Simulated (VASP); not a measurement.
The system is InAg.

```xyz
2
Lattice="3.4648 0.0000 0.0000 0.0000 3.4648 0.0000 0.0000 0.0000 3.4648" Properties=species:S:1:pos:R:3 pbc="T T T"
In    1.7324    1.7324    1.7324
Ag    0.0000    0.0000    0.0000
```

The cell comes from a database or a generator and needn't be the stable form of this composition.

- Program: VASP 6.6.1
- Task: relaxation of cell and atoms
- Functional: LDA
- Potentials or basis: VASP PAW LDA potentials, release 64 (In_d, Ag)
- Cutoff: 600 eV
- k mesh: 8 × 8 × 8
- Occupations: fermi-dirac, width 0.05 eV
- Spin: no spin polarisation

At the start: pressure -5.2 GPa; volume 20.80 Å³/atom.

How do energy, volume and symmetry change on relaxing?

Over 3 steps the energy falls by 27.5 meV/atom and the volume is 19.26 Å³/atom (-7.4 %); space group Pm-3m (No. 221, to 0.05 Å).

Step by step:
```tsv
step	energy change (eV)	largest force (eV/Å)	pressure (GPa)	volume (Å³)
1	0.0000	0.0000	-5.24	41.59
2	-0.0492	0.0000	2.15	37.63
3	-0.0550	0.0000	0.02	38.52
```

Final structure:
```xyz
2
Lattice="3.3772 0.0000 0.0000 0.0000 3.3772 0.0000 0.0000 0.0000 3.3772" Properties=species:S:1:pos:R:3 pbc="T T T"
In    1.6886    1.6886    1.6886
Ag    0.0000    0.0000    0.0000
```

The LDA cell relaxation behind this (2 atoms in its input) took 42 s of wall time on one MPI rank of Intel Xeon Platinum 8375C (Ice Lake). The command was `mpirun -np 1 vasp_std > vasp.out`. The host was shared, so the time is rough.
